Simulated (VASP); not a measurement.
# KLuS2 (R-3m) in VASP: a series of runs, part 2 of 3

VASP 6.6.1.

### Step 3. Electric field gradients, LDA (volume scaled by 0.98)

INCAR reads:

```
PREC = Accurate
ENCUT = 520
EDIFF = 1E-8
ISMEAR = -1
SIGMA = 0.01
LREAL = F
LASPH = T
NELM = 100
ALGO = Normal
ISIF = 2
LWAVE = F
LCHARG = F
GGA = CA
LEFG = T
NBANDS = 31
```

KPOINTS reads:

```
regular mesh
0
Gamma
  7 7 7
```

POSCAR reads:

```
KLuS2
1.0
    1.9612491445      1.1323277215      7.2414001364
   -1.9612491445      1.1323277215      7.2414001364
    0.0000000000     -2.2646554430      7.2414001364
K Lu S
1 1 2
Direct
    0.0000000000      0.0000000000      0.0000000000
    0.5000000000      0.5000000000      0.5000000000
    0.2336900000      0.2336900000      0.2336900000
    0.7663100000      0.7663100000      0.7663100000
```

Potentials or basis: VASP PAW PBE potentials, release 64 (K_sv, Lu, S).

Command:

```bash
$ cat potpaw_PBE.64/K_sv/POTCAR potpaw_PBE.64/Lu/POTCAR potpaw_PBE.64/S/POTCAR > POTCAR
$ mpirun -np 1 vasp_std > vasp.out
```

OUTCAR:

```text
PREC = Accurate
   ENCUT = 520
   EDIFF = 1E-8
   ISMEAR = -1
   LREAL = F
   LASPH = T
   NELM = 100
   ISIF = 2
   GGA = CA

 ion  position               nearest neighbor table
   1  0.000  0.000  0.000-   4 3.13   3 3.13   4 3.13   4 3.13   3 3.13   3 3.13
   2  0.500  0.500  0.500-   3 2.69   4 2.69   3 2.69   3 2.69   4 2.69   4 2.69
   3  0.234  0.234  0.234-   2 2.69   2 2.69   2 2.69   1 3.13   1 3.13   1 3.13
   4  0.766  0.766  0.766-   2 2.69   2 2.69   2 2.69   1 3.13   1 3.13   1 3.13

  LATTYP: Found a trigonal (rhomboedric) cell.
 ALAT       =     7.5872617070
 COS(alpha) =     0.8663634051

[... 1044 lines left out ...]
 ion       V_xx      V_yy      V_zz      V_xy      V_xz      V_yz
---------------------------------------------------------------------
   1       9.842     9.842   -19.684     0.000     0.000    -0.000
   2     -13.588   -13.588    27.177     0.000    -0.000    -0.000
   3       0.761     0.761    -1.521    -0.000    -0.000    -0.000
   4       0.761     0.761    -1.521    -0.000     0.000    -0.000
---------------------------------------------------------------------

 Electric field gradients after diagonalization (V/A^2)
 (convention: |V_zz| > |V_xx| > |V_yy|)
----------------------------------------------------------------------
 ion       V_xx      V_yy      V_zz     asymmetry (V_yy - V_xx)/ V_zz
----------------------------------------------------------------------
   1       9.842     9.842   -19.684       0.000
   2     -13.588   -13.588    27.177       0.000
   3       0.761     0.761    -1.521       0.000
   4       0.761     0.761    -1.521       0.000
----------------------------------------------------------------------

           NMR quadrupolar parameters

 Cq : quadrupolar parameter    Cq=e*Q*V_zz/h
 eta: asymmetry parameters     (V_yy - V_xx)/ V_zz
 Q  : nuclear electric quadrupole moment in mb (millibarn)
----------------------------------------------------------------------
 ion       Cq(MHz)       eta       Q (mb)
----------------------------------------------------------------------
   1      -0.048       0.000       1.000
   2       0.066       0.000       1.000
   3      -0.004       0.000       1.000
   4      -0.004       0.000       1.000
----------------------------------------------------------------------
```

OSZICAR:

```text
N       E                     dE             d eps       ncg     rms          rms(c)
DAV:   1     0.324568056595E+03    0.32457E+03   -0.19479E+04  3988   0.395E+03
DAV:   2     0.164860284399E+02   -0.30808E+03   -0.29080E+03  3298   0.636E+02
DAV:   3    -0.215712398390E+02   -0.38057E+02   -0.37407E+02  3771   0.122E+02
DAV:   4    -0.244779475810E+02   -0.29067E+01   -0.28877E+01  4553   0.319E+01
DAV:   5    -0.245724053683E+02   -0.94458E-01   -0.94357E-01  3993   0.427E+00    0.859E+00
DAV:   6    -0.234662269345E+02    0.11062E+01   -0.17098E+00  4376   0.689E+01    0.535E+00
DAV:   7    -0.235037518127E+02   -0.37525E-01   -0.26877E+00  3753   0.768E+00    0.351E+00
DAV:   8    -0.234688897022E+02    0.34862E-01   -0.29085E-01  3776   0.616E+00    0.164E+00
DAV:   9    -0.234673251413E+02    0.15646E-02   -0.25115E-02  3952   0.177E+00    0.207E-01
DAV:  10    -0.234675620548E+02   -0.23691E-03   -0.28011E-03  4444   0.353E-01    0.133E-01
DAV:  11    -0.234676250653E+02   -0.63011E-04   -0.24575E-04  3767   0.931E-02    0.474E-02
DAV:  12    -0.234676397436E+02   -0.14678E-04   -0.42652E-05  4229   0.583E-02    0.112E-02
DAV:  13    -0.234676407443E+02   -0.10007E-05   -0.10082E-05  4147   0.246E-02    0.337E-03
DAV:  14    -0.234676409634E+02   -0.21910E-06   -0.12918E-06  3479   0.648E-03    0.204E-03
DAV:  15    -0.234676409894E+02   -0.25992E-07   -0.15088E-07  4122   0.363E-03    0.112E-03
DAV:  16    -0.234676410000E+02   -0.10541E-07   -0.59027E-08  3318   0.237E-03    0.465E-04
DAV:  17    -0.234676409975E+02    0.24011E-08   -0.65123E-09  2253   0.148E-03
   1 F= -.23467641E+02 E0= -.23467641E+02  d E =-.828030E-17
```

stdout:

```text
POSCAR found type information on POSCAR K LuS
 POSCAR found :  3 types and       4 ions
 scaLAPACK will be used
 -----------------------------------------------------------------------------
|                                                                             |
|                                                                             |
|     You enforced a specific xc type in the INCAR file but a different       |
|     I HOPE YOU KNOW WHAT YOU ARE DOING!                                     |
|                                                                             |
 -----------------------------------------------------------------------------

 LDA part: xc-table for (Slater(with rela. corr.)+CA(PZ))
 , standard interpolation
 POSCAR, INCAR and KPOINTS ok, starting setup
 FFT: planning ... GRIDC
 FFT: planning ... GRID_SOFT
 FFT: planning ... GRID
 WAVECAR not read
 entering main loop
ion   1

ion   2

ion   3

ion   4
```

It took 11 min on 1 thread of Intel Xeon Platinum 8488C (Sapphire Rapids), shared host; peak memory 0.42 GiB.

What came out:

| Quantity | Value |
| --- | --- |
| Free energy | -23.4676 eV |
| Pressure | -2.5 GPa |
| Largest force | 0.148 eV/Å |
| Band gap on the k mesh | 2.06 eV, indirect (least direct gap 2.90 eV) |

Forces in eV/Å, atoms in the order of the input:
```
K    0.000  0.000  0.000
Lu   0.000  0.000  0.000
S    0.000  0.000 -0.148
S    0.000  0.000  0.148
```

Electric field gradients, principal values (V/Å²):
| atom | least | middle | greatest (by size) |
| --- | --- | --- | --- |
| 1 K | 9.842 | 9.842 | -19.684 |
| 2 Lu | -13.588 | -13.588 | 27.177 |
| 3 S | 0.761 | 0.761 | -1.521 |
| 4 S | 0.761 | 0.761 | -1.521 |

Caveat: without QUAD_EFG the Cq values of the log hold for a quadrupole moment of 1 mb, not for the nuclei; the PAW data sets were made with another functional, which shifts forces and pressure a little; spin-orbit coupling is left out, which moves the levels of the heavy elements.

### Step 4. Electric field gradients, LDA (volume scaled by 1.02)

INCAR reads:

```
SYSTEM = KLuS2
PREC = Accurate
ENCUT = 520
EDIFF = 1E-8
ISMEAR = -1
SIGMA = 0.01
LREAL = .FALSE.
LASPH = .TRUE.
NELM = 80
ALGO = Normal
ISIF = 2
LWAVE = .FALSE.
LCHARG = .FALSE.
GGA = CA
LEFG = .TRUE.
NBANDS = 31
```

KPOINTS reads:

```
Automatic mesh
0
G
  7 7 7
  0 0 0
```

POSCAR reads:

```
KLuS2
1.0
    1.9875777781      1.1475285652      7.3386117382
   -1.9875777781      1.1475285652      7.3386117382
    0.0000000000     -2.2950571303      7.3386117382
K Lu S
1 1 2
Direct
    0.0000000000      0.0000000000      0.0000000000
    0.5000000000      0.5000000000      0.5000000000
    0.2336900000      0.2336900000      0.2336900000
    0.7663100000      0.7663100000      0.7663100000
```

Potentials or basis: VASP PAW PBE potentials, release 64 (K_sv, Lu, S).

Command:

```bash
$ cat potpaw_PBE.64/K_sv/POTCAR potpaw_PBE.64/Lu/POTCAR potpaw_PBE.64/S/POTCAR > POTCAR
$ mpirun -np 1 vasp_std > vasp.out
```

OUTCAR:

```text
SYSTEM = KLuS2
   PREC = Accurate
   ENCUT = 520
   EDIFF = 1E-8
   ISMEAR = -1
   LREAL = .FALSE.
   LASPH = .TRUE.
   NELM = 80
   ISIF = 2
   GGA = CA

 ion  position               nearest neighbor table
   1  0.000  0.000  0.000-   4 3.17   3 3.17   4 3.17   4 3.17   3 3.17   3 3.17
   2  0.500  0.500  0.500-   3 2.73   4 2.73   3 2.73   3 2.73   4 2.73   4 2.73
   3  0.234  0.234  0.234-   2 2.73   2 2.73   2 2.73   1 3.17   1 3.17   1 3.17
   4  0.766  0.766  0.766-   2 2.73   2 2.73   2 2.73   1 3.17   1 3.17   1 3.17

  LATTYP: Found a trigonal (rhomboedric) cell.
 ALAT       =     7.6891163001
 COS(alpha) =     0.8663634051
[... 1046 lines left out ...]
 ion       V_xx      V_yy      V_zz      V_xy      V_xz      V_yz
---------------------------------------------------------------------
   1       9.469     9.469   -18.938     0.000    -0.000    -0.000
   2     -14.213   -14.213    28.426    -0.000    -0.000    -0.000
   3       0.986     0.986    -1.971     0.000     0.000    -0.000
   4       0.986     0.986    -1.971    -0.000    -0.000    -0.000
---------------------------------------------------------------------

 Electric field gradients after diagonalization (V/A^2)
 (convention: |V_zz| > |V_xx| > |V_yy|)
----------------------------------------------------------------------
 ion       V_xx      V_yy      V_zz     asymmetry (V_yy - V_xx)/ V_zz
----------------------------------------------------------------------
   1       9.469     9.469   -18.938       0.000
   2     -14.213   -14.213    28.426       0.000
   3       0.986     0.986    -1.971       0.000
   4       0.986     0.986    -1.971       0.000
----------------------------------------------------------------------

           NMR quadrupolar parameters

 Cq : quadrupolar parameter    Cq=e*Q*V_zz/h
 eta: asymmetry parameters     (V_yy - V_xx)/ V_zz
 Q  : nuclear electric quadrupole moment in mb (millibarn)
----------------------------------------------------------------------
 ion       Cq(MHz)       eta       Q (mb)
----------------------------------------------------------------------
   1      -0.046       0.000       1.000
   2       0.069       0.000       1.000
   3      -0.005       0.000       1.000
   4      -0.005       0.000       1.000
----------------------------------------------------------------------
```

Wall time 11 min (1 thread of Oxide Virtual Turin-like, shared host); peak memory 0.42 GiB.

Results:

| Property | Result |
| --- | --- |
| Free energy | -23.3820 eV |
| Pressure | -4.5 GPa |
| Largest force | 0.354 eV/Å |
| Band gap on the k mesh | 2.15 eV, indirect (least direct gap 2.96 eV) |

Forces in eV/Å, atoms in the order of the input:
```
K    0.000  0.000  0.000
Lu   0.000  0.000  0.000
S    0.000  0.000 -0.354
S    0.000  0.000  0.354
```

Levels at points of the mesh, in eV from the valence-band top:
```
           k point  band 19  band 20  band 21  band 22  band 23  band 24  band 25  band 26  band 27  band 28
(0.00, 0.00, 0.00)    -1.69    -1.69    -0.33     0.00     0.00     3.22     3.51     3.51     3.51     5.37
```

Electric field gradients, principal values (V/Å²):
```csv
atom,least,middle,greatest (by size)
1 K,9.469,9.469,-18.938
2 Lu,-14.213,-14.213,28.426
3 S,0.986,0.986,-1.971
4 S,0.986,0.986,-1.971
```

Caveat: without QUAD_EFG the Cq values of the log hold for a quadrupole moment of 1 mb, not for the nuclei; the PAW data sets were made with another functional, which shifts forces and pressure a little; spin-orbit coupling is left out, which moves the levels of the heavy elements. A k mesh can miss the band edges.

### Step 5. Electric field gradients, LDA (volume scaled by 1.06)

INCAR reads:

```
PREC = Accurate
ENCUT = 520
EDIFF = 1E-8
ISMEAR = -1
SIGMA = 0.01
LREAL = F
LASPH = T
NELM = 60
ALGO = Normal
ISIF = 2
LWAVE = F
LCHARG = F
GGA = CA
LEFG = T
NBANDS = 31
```

KPOINTS reads:

```
regular mesh
0
Gamma
  7 7 7
```

POSCAR reads:

```
KLuS2
1.0
    2.0132267719      1.1623370187      7.4333139477
   -2.0132267719      1.1623370187      7.4333139477
    0.0000000000     -2.3246740373      7.4333139477
K Lu S
1 1 2
Direct
    0.0000000000      0.0000000000      0.0000000000
    0.5000000000      0.5000000000      0.5000000000
    0.2336900000      0.2336900000      0.2336900000
    0.7663100000      0.7663100000      0.7663100000
```

Potentials or basis: VASP PAW PBE potentials, release 64 (K_sv, Lu, S).

Command:

```bash
$ cat potpaw_PBE.64/K_sv/POTCAR potpaw_PBE.64/Lu/POTCAR potpaw_PBE.64/S/POTCAR > POTCAR
$ mpirun -np 1 vasp_std > vasp.out
```

OUTCAR:

```text
PREC = Accurate
   ENCUT = 520
   EDIFF = 1E-8
   ISMEAR = -1
   LREAL = F
   LASPH = T
   NELM = 60
   ISIF = 2
   GGA = CA

 ion  position               nearest neighbor table
   1  0.000  0.000  0.000-   4 3.22   3 3.22   4 3.22   4 3.22   3 3.22   3 3.22
   2  0.500  0.500  0.500-   3 2.76   4 2.76   3 2.76   3 2.76   4 2.76   4 2.76
   3  0.234  0.234  0.234-   2 2.76   2 2.76   2 2.76   1 3.22   1 3.22   1 3.22
   4  0.766  0.766  0.766-   2 2.76   2 2.76   2 2.76   1 3.22   1 3.22   1 3.22

  LATTYP: Found a trigonal (rhomboedric) cell.
 ALAT       =     7.7883416480
 COS(alpha) =     0.8663634051

  Lattice vectors:

 A1 = (   2.0132267719,   1.1623370187,   7.4333139477)
 A2 = (  -2.0132267719,   1.1623370187,   7.4333139477)
 A3 = (   0.0000000000,  -2.3246740373,   7.4333139477)

Analysis of symmetry for initial positions (statically):
=====================================================================
 Subroutine PRICEL returns:
 Original cell was already a primitive cell.

 Routine SETGRP: Setting up the symmetry group for a
 trigonal (rhombohedral) supercell.

 Subroutine GETGRP returns: Found 12 space group operations
 (whereof 12 operations were pure point group operations)
 out of a pool of 12 trial point group operations.

The static configuration has the point symmetry D_3d.

Analysis of symmetry for dynamics (positions and initial velocities):
=====================================================================
 Subroutine PRICEL returns:
 Original cell was already a primitive cell.

 Routine SETGRP: Setting up the symmetry group for a
[... 170 lines left out ...]
      4     -24.5943      2.00000
      5     -24.5943      2.00000
      6     -11.5006      2.00000
[... 805 lines left out ...]
     30       7.3675      0.00000
     31       7.9962      0.00000

 [... further k-points ...]
[... 5 lines left out ...]
  --------------------------------------------------------------------------------------
  -------------------------------------------------------------------------------------
  Total       -4.0315389     -4.0315389     -3.9931931      0.0000000     -0.0000000      0.0000000
  in kB      -61.8903509    -61.8903509    -61.3016836      0.0000000     -0.0000000      0.0000000
  external PRESSURE =     -61.6941285 kB  Pullay stress =       0.0000000 kB

 VOLUME and BASIS-vectors are now :
 -----------------------------------------------------------------------------
  energy-cutoff  :      520.00
  volume of cell :      104.37
      direct lattice vectors                 reciprocal lattice vectors
     2.013226772  1.162337019  7.433313948     0.248357516  0.143389279  0.044843166
    -2.013226772  1.162337019  7.433313948    -0.248357516  0.143389279  0.044843166
     0.000000000 -2.324674037  7.433313948     0.000000000 -0.286778557  0.044843166

 POSITION                                       TOTAL-FORCE (eV/Angst)
 -----------------------------------------------------------------------------------
      0.00000      0.00000      0.00000         0.000000     -0.000000      0.000000
      0.00000      0.00000     11.14997        -0.000000     -0.000000      0.000000
      0.00000      0.00000      5.21127         0.000000     -0.000000     -0.532529
      0.00000      0.00000     17.08867         0.000000      0.000000      0.532529
 -----------------------------------------------------------------------------------
    total drift:                                0.000000      0.000000     -0.000000

  FREE ENERGIE OF THE ION-ELECTRON SYSTEM (eV)
  ---------------------------------------------------
  free  energy   TOTEN  =       -23.2510100557 eV

  energy  without entropy=      -23.2510100557  energy(sigma->0) =      -23.25101006

 Electric field gradients (V/A^2)
---------------------------------------------------------------------
 ion       V_xx      V_yy      V_zz      V_xy      V_xz      V_yz
---------------------------------------------------------------------
   1       9.125     9.125   -18.250    -0.000    -0.000    -0.000
   2     -14.693   -14.693    29.386    -0.000     0.000    -0.000
   3       1.210     1.210    -2.419     0.000     0.000    -0.000
   4       1.210     1.210    -2.419    -0.000    -0.000    -0.000
---------------------------------------------------------------------

 Electric field gradients after diagonalization (V/A^2)
 (convention: |V_zz| > |V_xx| > |V_yy|)
----------------------------------------------------------------------
 ion       V_xx      V_yy      V_zz     asymmetry (V_yy - V_xx)/ V_zz
----------------------------------------------------------------------
   1       9.125     9.125   -18.250       0.000
   2     -14.693   -14.693    29.386       0.000
   3       1.210     1.210    -2.419       0.000
   4       1.210     1.210    -2.419       0.000
----------------------------------------------------------------------

           NMR quadrupolar parameters

 Cq : quadrupolar parameter    Cq=e*Q*V_zz/h
 eta: asymmetry parameters     (V_yy - V_xx)/ V_zz
 Q  : nuclear electric quadrupole moment in mb (millibarn)
----------------------------------------------------------------------
 ion       Cq(MHz)       eta       Q (mb)
----------------------------------------------------------------------
   1      -0.044       0.000       1.000
   2       0.071       0.000       1.000
   3      -0.006       0.000       1.000
   4      -0.006       0.000       1.000
----------------------------------------------------------------------
```

OSZICAR:

```text
N       E                     dE             d eps       ncg     rms          rms(c)
DAV:   1     0.325559770940E+03    0.32556E+03   -0.19487E+04  3933   0.384E+03
DAV:   2     0.181070162812E+02   -0.30745E+03   -0.29066E+03  3299   0.627E+02
DAV:   3    -0.212221499603E+02   -0.39329E+02   -0.38656E+02  3749   0.123E+02
DAV:   4    -0.242896859692E+02   -0.30675E+01   -0.30461E+01  4568   0.329E+01
DAV:   5    -0.244100265097E+02   -0.12034E+00   -0.12012E+00  4058   0.473E+00    0.820E+00
DAV:   6    -0.232526037177E+02    0.11574E+01   -0.19135E+00  4331   0.719E+01    0.499E+00
DAV:   7    -0.232820084566E+02   -0.29405E-01   -0.24534E+00  3677   0.686E+00    0.314E+00
DAV:   8    -0.232548132926E+02    0.27195E-01   -0.31740E-01  3828   0.537E+00    0.117E+00
DAV:   9    -0.232503795441E+02    0.44337E-02   -0.25205E-02  4049   0.228E+00    0.191E-01
DAV:  10    -0.232509114481E+02   -0.53190E-03   -0.42474E-03  4023   0.319E-01    0.137E-01
DAV:  11    -0.232509961631E+02   -0.84715E-04   -0.22484E-04  4256   0.123E-01    0.453E-02
DAV:  12    -0.232510082138E+02   -0.12051E-04   -0.76434E-05  4317   0.748E-02    0.133E-02
DAV:  13    -0.232510098031E+02   -0.15893E-05   -0.15664E-05  3810   0.259E-02    0.757E-03
DAV:  14    -0.232510100425E+02   -0.23938E-06   -0.18179E-06  3695   0.785E-03    0.208E-03
DAV:  15    -0.232510100478E+02   -0.53806E-08   -0.54013E-07  4052   0.647E-03    0.101E-03
DAV:  16    -0.232510100559E+02   -0.80236E-08   -0.13775E-07  3668   0.303E-03    0.323E-04
DAV:  17    -0.232510100557E+02    0.20555E-09   -0.76376E-09  2232   0.511E-04
   1 F= -.23251010E+02 E0= -.23251010E+02  d E =-.617188E-12
```

stdout:

```text
POSCAR found type information on POSCAR K LuS
 POSCAR found :  3 types and       4 ions
 scaLAPACK will be used
 -----------------------------------------------------------------------------
|                                                                             |
|                                                                             |
|     You enforced a specific xc type in the INCAR file but a different       |
|     I HOPE YOU KNOW WHAT YOU ARE DOING!                                     |
|                                                                             |
 -----------------------------------------------------------------------------

 LDA part: xc-table for (Slater(with rela. corr.)+CA(PZ))
 , standard interpolation
 POSCAR, INCAR and KPOINTS ok, starting setup
 FFT: planning ... GRIDC
 FFT: planning ... GRID_SOFT
 FFT: planning ... GRID
 WAVECAR not read
 entering main loop
ion   1

ion   2

ion   3

ion   4
```

It took 11 min on 1 thread of Oxide Virtual Turin-like, shared host; peak memory 0.43 GiB.

What came out:

* Free energy: -23.2510 eV
* Pressure: -6.2 GPa
* Largest force: 0.533 eV/Å
* Band gap on the k mesh: 2.22 eV, indirect (least direct gap 3.00 eV)

Forces on the atoms (eV/Å):
```
K    0.000  0.000  0.000
Lu   0.000  0.000  0.000
S    0.000  0.000 -0.533
S    0.000  0.000  0.533
```

Electric field gradients, principal values (V/Å²):
| atom | least | middle | greatest (by size) |
| --- | --- | --- | --- |
| 1 K | 9.125 | 9.125 | -18.250 |
| 2 Lu | -14.693 | -14.693 | 29.386 |
| 3 S | 1.210 | 1.210 | -2.419 |
| 4 S | 1.210 | 1.210 | -2.419 |

Caveat: without QUAD_EFG the Cq values of the log hold for a quadrupole moment of 1 mb, not for the nuclei; the PAW data sets were made with another functional, which shifts forces and pressure a little; spin-orbit coupling is left out, which moves the levels of the heavy elements. A k mesh can miss the band edges.

[end of part 2 of 3]
